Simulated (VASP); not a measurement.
# Na2FePCO7 (P-1) in VASP: electric field gradients with PBEsol+U

Aim: the electric field gradients of Na2FePCO7 with PBEsol+U.

Program: VASP 6.6.1. These are calculated values, not measurements. Logs are shortened: lines on timing, memory, paths and dates and some standing lists are left out, and cuts for length are marked.

### Step 1. The cell of the first run

The typed cell holds 24 atoms: a = 5.304 Å, b = 6.554 Å, c = 8.910 Å, α = 86.95°, β = 88.59°, γ = 89.53°.

### Step 2. Electric field gradients, PBEsol+U, collinear spin, ferromagnetic start

INCAR reads:

```
SYSTEM = Na2FePCO7
PREC = Accurate
ENCUT = 520
EDIFF = 1E-8
ISMEAR = -1
SIGMA = 0.02
LREAL = Auto
LASPH = .True.
NELM = 150
ALGO = Normal
ISIF = 2
LWAVE = .False.
LCHARG = .False.
ISPIN = 2
MAGMOM = 3.9 3.9 0 0 0 0 0 0 0 0 0 0 0 0 0 0 0 0 0 0 0 0 0 0
LORBIT = 11
LMAXMIX = 4
LDAU = .True.
LDAUTYPE = 2
LDAUL = 2 -1 -1 -1 -1
LDAUU = 3 0 0 0 0
LDAUJ = 0 0 0 0 0
LDAUPRINT = 1
GGA = PS
LEFG = .True.
NBANDS = 95
KPAR = 4
```

KPOINTS reads:

```
Automatic mesh
0
Gamma
  4 3 3
  0 0 0
```

POSCAR reads:

```
Na2FePCO7
1.0
    5.3036087713      0.0000000000      0.0000000000
    0.0532895723      6.5542640364      0.0000000000
    0.2188973053      0.4719840831      8.8952627153
Fe P Na O C
2 2 4 14 2
Direct
    0.7779165508      0.7669721899      0.8468477572
    0.2220834492      0.2330278101      0.1531522428
    0.7242572393      0.2588508160      0.9273541896
    0.2757427607      0.7411491840      0.0726458104
    0.2511986334      0.4905157739      0.7647271603
    0.7488013666      0.5094842261      0.2352728397
    0.7718360131      0.2206208254      0.5837003182
    0.2281639869      0.7793791746      0.4162996818
    0.4406460327      0.2762057519      0.9747626740
    0.5593539673      0.7237942481      0.0252373260
    0.1159895210      0.7420793630      0.9304624434
    0.8840104790      0.2579206370      0.0695375566
    0.7695394267      0.0678770401      0.8353113996
    0.2304605733      0.9321229599      0.1646886004
    0.7922214140      0.4433892275      0.8180286462
    0.2077785860      0.5566107725      0.1819713538
    0.5288606849      0.7540993999      0.6701519155
    0.4711393151      0.2459006001      0.3298480845
    0.9372813944      0.7624591479      0.6232540229
    0.0627186056      0.2375408521      0.3767459771
    0.3263644444      0.2945799593      0.5648315601
    0.6736355556      0.7054200407      0.4351684399
    0.7120357238      0.7380012352      0.5706497800
    0.2879642762      0.2619987648      0.4293502200
```

Potentials or basis: VASP PAW PBE potentials, release 64 (Fe, P, Na_pv, O, C).

Launch:

```bash
> cat potpaw_PBE.64/Fe/POTCAR potpaw_PBE.64/P/POTCAR potpaw_PBE.64/Na_pv/POTCAR potpaw_PBE.64/O/POTCAR potpaw_PBE.64/C/POTCAR > POTCAR
> mpirun -np 4 vasp_std > vasp.out
```

OUTCAR:

```text
SYSTEM = Na2FePCO7
   PREC = Accurate
   ENCUT = 520
   EDIFF = 1E-8
   ISMEAR = -1
   LREAL = Auto
   LASPH = .True.
   NELM = 150
   ISIF = 2
   ISPIN = 2
   LORBIT = 11
   GGA = PS

 ion  position               nearest neighbor table
   1  0.778  0.767  0.847-  10 1.95  11 1.96  13 1.97  17 2.09  19 2.15  15 2.15  23 2.51
   2  0.222  0.233  0.153-   9 1.95  12 1.96  14 1.97  18 2.09  20 2.15  16 2.15  24 2.51
   3  0.724  0.259  0.927-  12 1.54  13 1.55  15 1.55   9 1.56
   4  0.276  0.741  0.073-  11 1.54  14 1.55  16 1.55  10 1.56
   5  0.251  0.491  0.765-  21 2.28  11 2.37
   6  0.749  0.509  0.235-  22 2.28  12 2.37
   7  0.772  0.221  0.584-  20 2.37
   8  0.228  0.779  0.416-  19 2.37
   9  0.441  0.276  0.975-   3 1.56   2 1.95
  10  0.559  0.724  0.025-   4 1.56   1 1.95
  11  0.116  0.742  0.930-   4 1.54   1 1.96   5 2.37
  12  0.884  0.258  0.070-   3 1.54   2 1.96   6 2.37
  13  0.770  0.068  0.835-   3 1.55   1 1.97
  14  0.230  0.932  0.165-   4 1.55   2 1.97
  15  0.792  0.443  0.818-   3 1.55   1 2.15
  16  0.208  0.557  0.182-   4 1.55   2 2.15
  17  0.529  0.754  0.670-  23 1.31   1 2.09
  18  0.471  0.246  0.330-  24 1.31   2 2.09
  19  0.937  0.762  0.623-  23 1.31   1 2.15   8 2.37
  20  0.063  0.238  0.377-  24 1.31   2 2.15   7 2.37
  21  0.326  0.295  0.565-  24 1.26   5 2.28
  22  0.674  0.705  0.435-  23 1.26   6 2.28
  23  0.712  0.738  0.571-  22 1.26  17 1.31  19 1.31   1 2.51
  24  0.288  0.262  0.429-  21 1.26  18 1.31  20 1.31   2 2.51

  LATTYP: Found a triclinic cell.
 ALAT       =     8.9104648464
 B/A-ratio  =     0.7355935725
 C/A-ratio  =     0.5952112334
 COS(alpha) =     0.0081302509
 COS(beta)  =     0.0245663171
 COS(gamma) =     0.0531676160

  Lattice vectors:

 A1 = (  -0.2188973053,  -0.4719840831,  -8.8952627153)
 A2 = (  -0.0532895723,  -6.5542640364,   0.0000000000)
 A3 = (  -5.3036087713,   0.0000000000,   0.0000000000)

Analysis of symmetry for initial positions (statically):
=====================================================================
 Subroutine PRICEL returns:
 Original cell was already a primitive cell.

 Routine SETGRP: Setting up the symmetry group for a
 triclinic supercell.

 Subroutine GETGRP returns: Found  2 space group operations
 (whereof  2 operations were pure point group operations)
 out of a pool of  2 trial point group operations.

The static configuration has the point symmetry S_2 .

Analysis of symmetry for dynamics (positions and initial velocities):
=====================================================================
 Subroutine PRICEL returns:
 Original cell was already a primitive cell.

 Routine SETGRP: Setting up the symmetry group for a
 triclinic supercell.

 Subroutine GETGRP returns: Found  2 space group operations
 (whereof  2 operations were pure point group operations)
 out of a pool of  2 trial point group operations.

The dynamic configuration has the point symmetry S_2 .

Analysis of structural, dynamic, and magnetic symmetry:
=====================================================================
 Subroutine PRICEL returns:
 Original cell was already a primitive cell.

 Routine SETGRP: Setting up the symmetry group for a
 triclinic supercell.

 Subroutine GETGRP returns: Found  2 space group operations
 (whereof  2 operations were pure point group operations)
 out of a pool of  2 trial point group operations.

The overall configuration has the point symmetry S_2 .

 Subroutine INISYM returns: Found  2 space group operations
 (whereof  2 operations are pure point group operations),
 and found     1 'primitive' translations

----------------------------------------------------------------------------------------

                                     Primitive cell

  volume of cell :     309.2105

  direct lattice vectors                    reciprocal lattice vectors
     5.303608771  0.000000000  0.000000000     0.188550861 -0.001533016 -0.004558574
     0.053289572  6.554264036  0.000000000     0.000000000  0.152572431 -0.008095518
     0.218897305  0.471984083  8.895262715     0.000000000  0.000000000  0.112419389

[... 226 lines left out ...]
  o =  0.9769  v =  0.1145  0.3766  0.7279  0.3597 -0.4310  0.0000  0.0000  0.0000  0.0000  0.0000      0.0000  0.0000  0.0000  0.0000  0.0000  0.0000  0.0000  0.0000  0.0000  0.0000
  o =  1.0330  v = -0.0405  0.0389 -0.3942  0.9098  0.1168  0.0000  0.0000  0.0000  0.0000  0.0000      0.0000  0.0000  0.0000  0.0000  0.0000  0.0000  0.0000  0.0000  0.0000  0.0000
  o =  1.0354  v =  0.0293 -0.0275  0.4778  0.0976  0.8721  0.0000  0.0000  0.0000  0.0000  0.0000      0.0000  0.0000  0.0000  0.0000  0.0000  0.0000  0.0000  0.0000  0.0000  0.0000

 number of electron     146.0000015 magnetization      10.0000321

 Free energy of the ion-electron system (eV)
  ---------------------------------------------------
  ext. energy  EPLUGINS =         0.00000000
  ---------------------------------------------------
  free energy    TOTEN  =      -168.86470304 eV

  energy without entropy =     -168.86470304  energy(sigma->0) =     -168.86470304

 E-fermi :   1.0887     XC(G=0):  -9.2216

 val. band max:        0.5593363589   @ k =   0.0000   0.3333  -0.0000
 cond. band min:       2.3525219423   @ k =   0.5000  -0.3333   0.3333
 fundamental gap:      1.7931855835
 Fermi energy:         1.0887121237

 spin component 1

 k-point     1 :       0.0000    0.0000    0.0000
  band No.  band energies     occupation
      1     -21.3377      1.00000
      2     -21.3096      1.00000
      3     -20.9502      1.00000
      4     -20.9470      1.00000
      5     -20.8983      1.00000
      6     -20.8917      1.00000
[... 1661 lines left out ...]
     84       8.3922      0.00000
     85       8.9473      0.00000
 Fermi energy:         1.0887121237

 spin component 2

 k-point     1 :       0.0000    0.0000    0.0000
  band No.  band energies     occupation
      1     -21.2459      1.00000
      2     -21.2196      1.00000
      3     -20.9493      1.00000
      4     -20.9460      1.00000
      5     -20.8956      1.00000
      6     -20.8894      1.00000
[... 1661 lines left out ...]
     84       8.5498      0.00000
     85       9.0199      0.00000
 [bands above 85 left out]

------------------------ aborting loop because EDIFF is reached ----------------------------------------

  FORCE on cell =-STRESS in cart. coord.  units (eV):
  Direction    XX          YY          ZZ          XY          YZ          ZX
  --------------------------------------------------------------------------------------
  -------------------------------------------------------------------------------------
  Total       -2.7026203     -4.0201128     -3.0650832      0.3081639     -0.0830178      0.0893193
  in kB      -14.0036559    -20.8302570    -15.8817612      1.5967546     -0.4301575      0.4628090
  external PRESSURE =     -16.9052247 kB  Pullay stress =       0.0000000 kB

 VOLUME and BASIS-vectors are now :
 -----------------------------------------------------------------------------
  energy-cutoff  :      520.00
  volume of cell :      309.21
      direct lattice vectors                 reciprocal lattice vectors
     5.303608771  0.000000000  0.000000000     0.188550861 -0.001533016 -0.004558574
     0.053289572  6.554264036  0.000000000     0.000000000  0.152572431 -0.008095518
     0.218897305  0.471984083  8.895262715     0.000000000  0.000000000  0.112419389

 POSITION                                       TOTAL-FORCE (eV/Angst)
 -----------------------------------------------------------------------------------
      4.35201      5.42664      7.53293         0.065309      0.022197     -0.012129
      1.22379      1.59961      1.36233        -0.065309     -0.022197      0.012129
      4.05797      2.13427      8.24906         0.019458      0.030130     -0.009132
      1.51783      4.89198      0.64620        -0.019458     -0.030130      0.009132
      1.52580      3.57591      6.80245        -0.007943      0.012718     -0.001610
      4.05000      3.45034      2.09281         0.007943     -0.012718      0.001610
[... 16 lines left out ...]
      3.94060      5.10639      5.07608         0.021043      0.024023      0.046190
      1.63520      1.91986      3.81918        -0.021043     -0.024023     -0.046190
 -----------------------------------------------------------------------------------
    total drift:                               -0.000000     -0.000000     -0.000000

  FREE ENERGIE OF THE ION-ELECTRON SYSTEM (eV)
  ---------------------------------------------------
  free  energy   TOTEN  =      -168.8647030429 eV

  energy  without entropy=     -168.8647030429  energy(sigma->0) =     -168.86470304

 Electric field gradients (V/A^2)
---------------------------------------------------------------------
 ion       V_xx      V_yy      V_zz      V_xy      V_xz      V_yz
---------------------------------------------------------------------
   1     -12.396    21.868    -9.473    -2.709    -3.724    -2.407
   2     -12.396    21.868    -9.473    -2.709    -3.724    -2.407
   3       4.166    -3.813    -0.353    -2.512    -1.668     1.346
   4       4.166    -3.813    -0.353    -2.512    -1.668     1.346
   5       3.916    -1.616    -2.300    -0.194     5.220    -6.332
   6       3.916    -1.616    -2.300    -0.194     5.220    -6.332
[... 16 lines left out ...]
  23     -12.025    30.713   -18.688    -3.520    -0.979   -11.667
  24     -12.025    30.713   -18.688    -3.520    -0.979   -11.667
---------------------------------------------------------------------

 Electric field gradients after diagonalization (V/A^2)
 (convention: |V_zz| > |V_xx| > |V_yy|)
----------------------------------------------------------------------
 ion       V_xx      V_yy      V_zz     asymmetry (V_yy - V_xx)/ V_zz
----------------------------------------------------------------------
   1     -15.282    -6.941    22.223       0.375
   2     -15.282    -6.941    22.223       0.375
   3      -4.713    -0.846     5.559       0.696
   4      -4.713    -0.846     5.559       0.696
   5       8.288     1.099    -9.387       0.766
   6       8.288     1.099    -9.387       0.766
[... 16 lines left out ...]
  23     -21.621   -11.936    33.558       0.289
  24     -21.621   -11.936    33.558       0.289
----------------------------------------------------------------------

           NMR quadrupolar parameters

 Cq : quadrupolar parameter    Cq=e*Q*V_zz/h
 eta: asymmetry parameters     (V_yy - V_xx)/ V_zz
 Q  : nuclear electric quadrupole moment in mb (millibarn)
----------------------------------------------------------------------
 ion       Cq(MHz)       eta       Q (mb)
----------------------------------------------------------------------
   1       0.054       0.375       1.000
   2       0.054       0.375       1.000
   3       0.013       0.696       1.000
   4       0.013       0.696       1.000
   5      -0.023       0.766       1.000
   6      -0.023       0.766       1.000
[... 16 lines left out ...]
  23       0.081       0.289       1.000
  24       0.081       0.289       1.000
----------------------------------------------------------------------

 total charge

# of ion       s       p       d       tot
------------------------------------------
    1        0.350   0.504   5.774   6.627
    2        0.350   0.504   5.774   6.627
    3        0.909   1.503   0.000   2.413
    4        0.909   1.503   0.000   2.413
    5        0.042   5.987   0.000   6.029
    6        0.042   5.987   0.000   6.029
[... 16 lines left out ...]
   23        0.856   1.723   0.000   2.580
   24        0.856   1.723   0.000   2.580
--------------------------------------------------
tot         26.248  81.381  11.547 119.176

 magnetization (x)

# of ion       s       p       d       tot
------------------------------------------
    1        0.016   0.024   4.185   4.224
    2        0.016   0.024   4.185   4.224
    3        0.006   0.015   0.000   0.020
    4        0.006   0.015   0.000   0.020
    5        0.000   0.000   0.000   0.000
    6        0.000   0.000   0.000   0.000
[... 16 lines left out ...]
   23       -0.000  -0.002   0.000  -0.002
   24       -0.000  -0.002   0.000  -0.002
--------------------------------------------------
tot          0.122   1.201   8.369   9.693
```

Run time: 7.2 min. Hardware: 4 MPI ranks of AMD EPYC 9R45 (Zen 5), shared host; peak memory 0.93 GiB.

Results:

```yaml
Free_energy: -168.8647 eV
Pressure: -1.7 GPa
Largest_force: 0.333 eV/Å
Band_gap_on_the_k_mesh: 1.79 eV (least direct gap 1.82 eV)
Net_moment: 10.00 μB per cell
Site_moments: Fe +4.22; P +0.02; Na +0.00; O +0.11, +0.09, +0.10, +0.08, +0.03 (each value once); C -0.00 μB
Largest_electric_field_gradient_by_atom: Fe +22.2; P +5.6; Na -9.4, +15.3 (each value once); O +91.7, +95.4, +94.1, +84.2, +99.0, +98.5, -108.1 (each value once); C +33.6 V/Å²
Valence_electrons_inside_the_program's_atomic_spheres: Fe 6.63; P 2.41; Na 6.03, 6.02 (each value once); O 5.13, 5.15, 5.14, 5.12 (each value once); C 2.58
```

Forces on the atoms (eV/Å):
```
Fe   0.065  0.022 -0.012
Fe  -0.065 -0.022  0.012
P    0.019  0.030 -0.009
P   -0.019 -0.030  0.009
Na  -0.008  0.013 -0.002
Na   0.008 -0.013  0.002
Na   0.002 -0.001 -0.007
Na  -0.002  0.001  0.007
O   -0.121 -0.027  0.172
O    0.121  0.027 -0.172
O   -0.164  0.014 -0.043
O    0.164 -0.014  0.043
O   -0.009 -0.191  0.024
O    0.009  0.191 -0.024
O    0.010  0.105 -0.019
O   -0.010 -0.105  0.019
O   -0.169  0.030  0.253
O    0.169 -0.030 -0.253
O    0.237  0.032  0.160
O   -0.237 -0.032 -0.160
O    0.068  0.084  0.315
O   -0.068 -0.084 -0.315
C    0.021  0.024  0.046
C   -0.021 -0.024 -0.046
```

Levels at points of the mesh, in eV from the valence-band top:
Spin up:
| k point | band 75 | band 76 | band 77 | band 78 | band 79 | band 80 | band 81 | band 82 |
| --- | --- | --- | --- | --- | --- | --- | --- | --- |
| (0.00, 0.00, 0.00) | -0.74 | -0.53 | -0.06 | -0.01 | 4.53 | 5.72 | 5.92 | 6.53 |
| (0.50, 0.00, 0.00) | -0.64 | -0.51 | -0.09 | -0.07 | 5.97 | 5.99 | 6.33 | 6.33 |
Spin down:
```
           k point  band 66  band 67  band 68  band 69  band 70  band 71
(0.00, 0.00, 0.00)    -0.63    -0.49    -0.38     1.84     1.94     1.98
(0.50, 0.00, 0.00)    -0.51    -0.47    -0.38     1.81     1.92     1.96
```

Electric field gradients, principal values (V/Å²):
```tsv
atom	least	middle	greatest (by size)
1 Fe	-6.941	-15.282	22.223
2 Fe	-6.941	-15.282	22.223
3 P	-0.846	-4.713	5.559
4 P	-0.846	-4.713	5.559
5 Na	1.099	8.288	-9.387
6 Na	1.099	8.288	-9.387
7 Na	-2.193	-13.120	15.312
8 Na	-2.193	-13.120	15.312
9 O	-29.565	-62.138	91.704
10 O	-29.565	-62.138	91.704
11 O	-38.379	-57.036	95.415
12 O	-38.379	-57.036	95.415
13 O	-34.997	-59.056	94.053
14 O	-34.997	-59.056	94.053
15 O	-30.331	-53.869	84.200
16 O	-30.331	-53.869	84.200
17 O	-35.470	-63.480	98.950
18 O	-35.470	-63.480	98.950
19 O	-31.812	-66.709	98.521
20 O	-31.812	-66.709	98.521
21 O	7.208	100.905	-108.113
22 O	7.208	100.905	-108.113
23 C	-11.936	-21.621	33.558
24 C	-11.936	-21.621	33.558
```

Eigenvalues of the final occupation matrices:
| site | spin | trace | eigenvalues |
| --- | --- | --- | --- |
| site 1 d | 1 | 4.99 | 0.97 0.97 0.98 1.03 1.04 |
| site 1 d | 2 | 0.80 | 0.08 0.09 0.10 0.24 0.30 |
| site 2 d | 1 | 4.99 | 0.97 0.97 0.98 1.03 1.04 |
| site 2 d | 2 | 0.80 | 0.08 0.09 0.10 0.24 0.30 |

Caveat: without QUAD_EFG the Cq values of the log hold for a quadrupole moment of 1 mb, not for the nuclei; the PAW data sets were made with another functional, which shifts forces and pressure a little; the run started ferromagnetic, and an antiferromagnetic order may lie lower in energy.
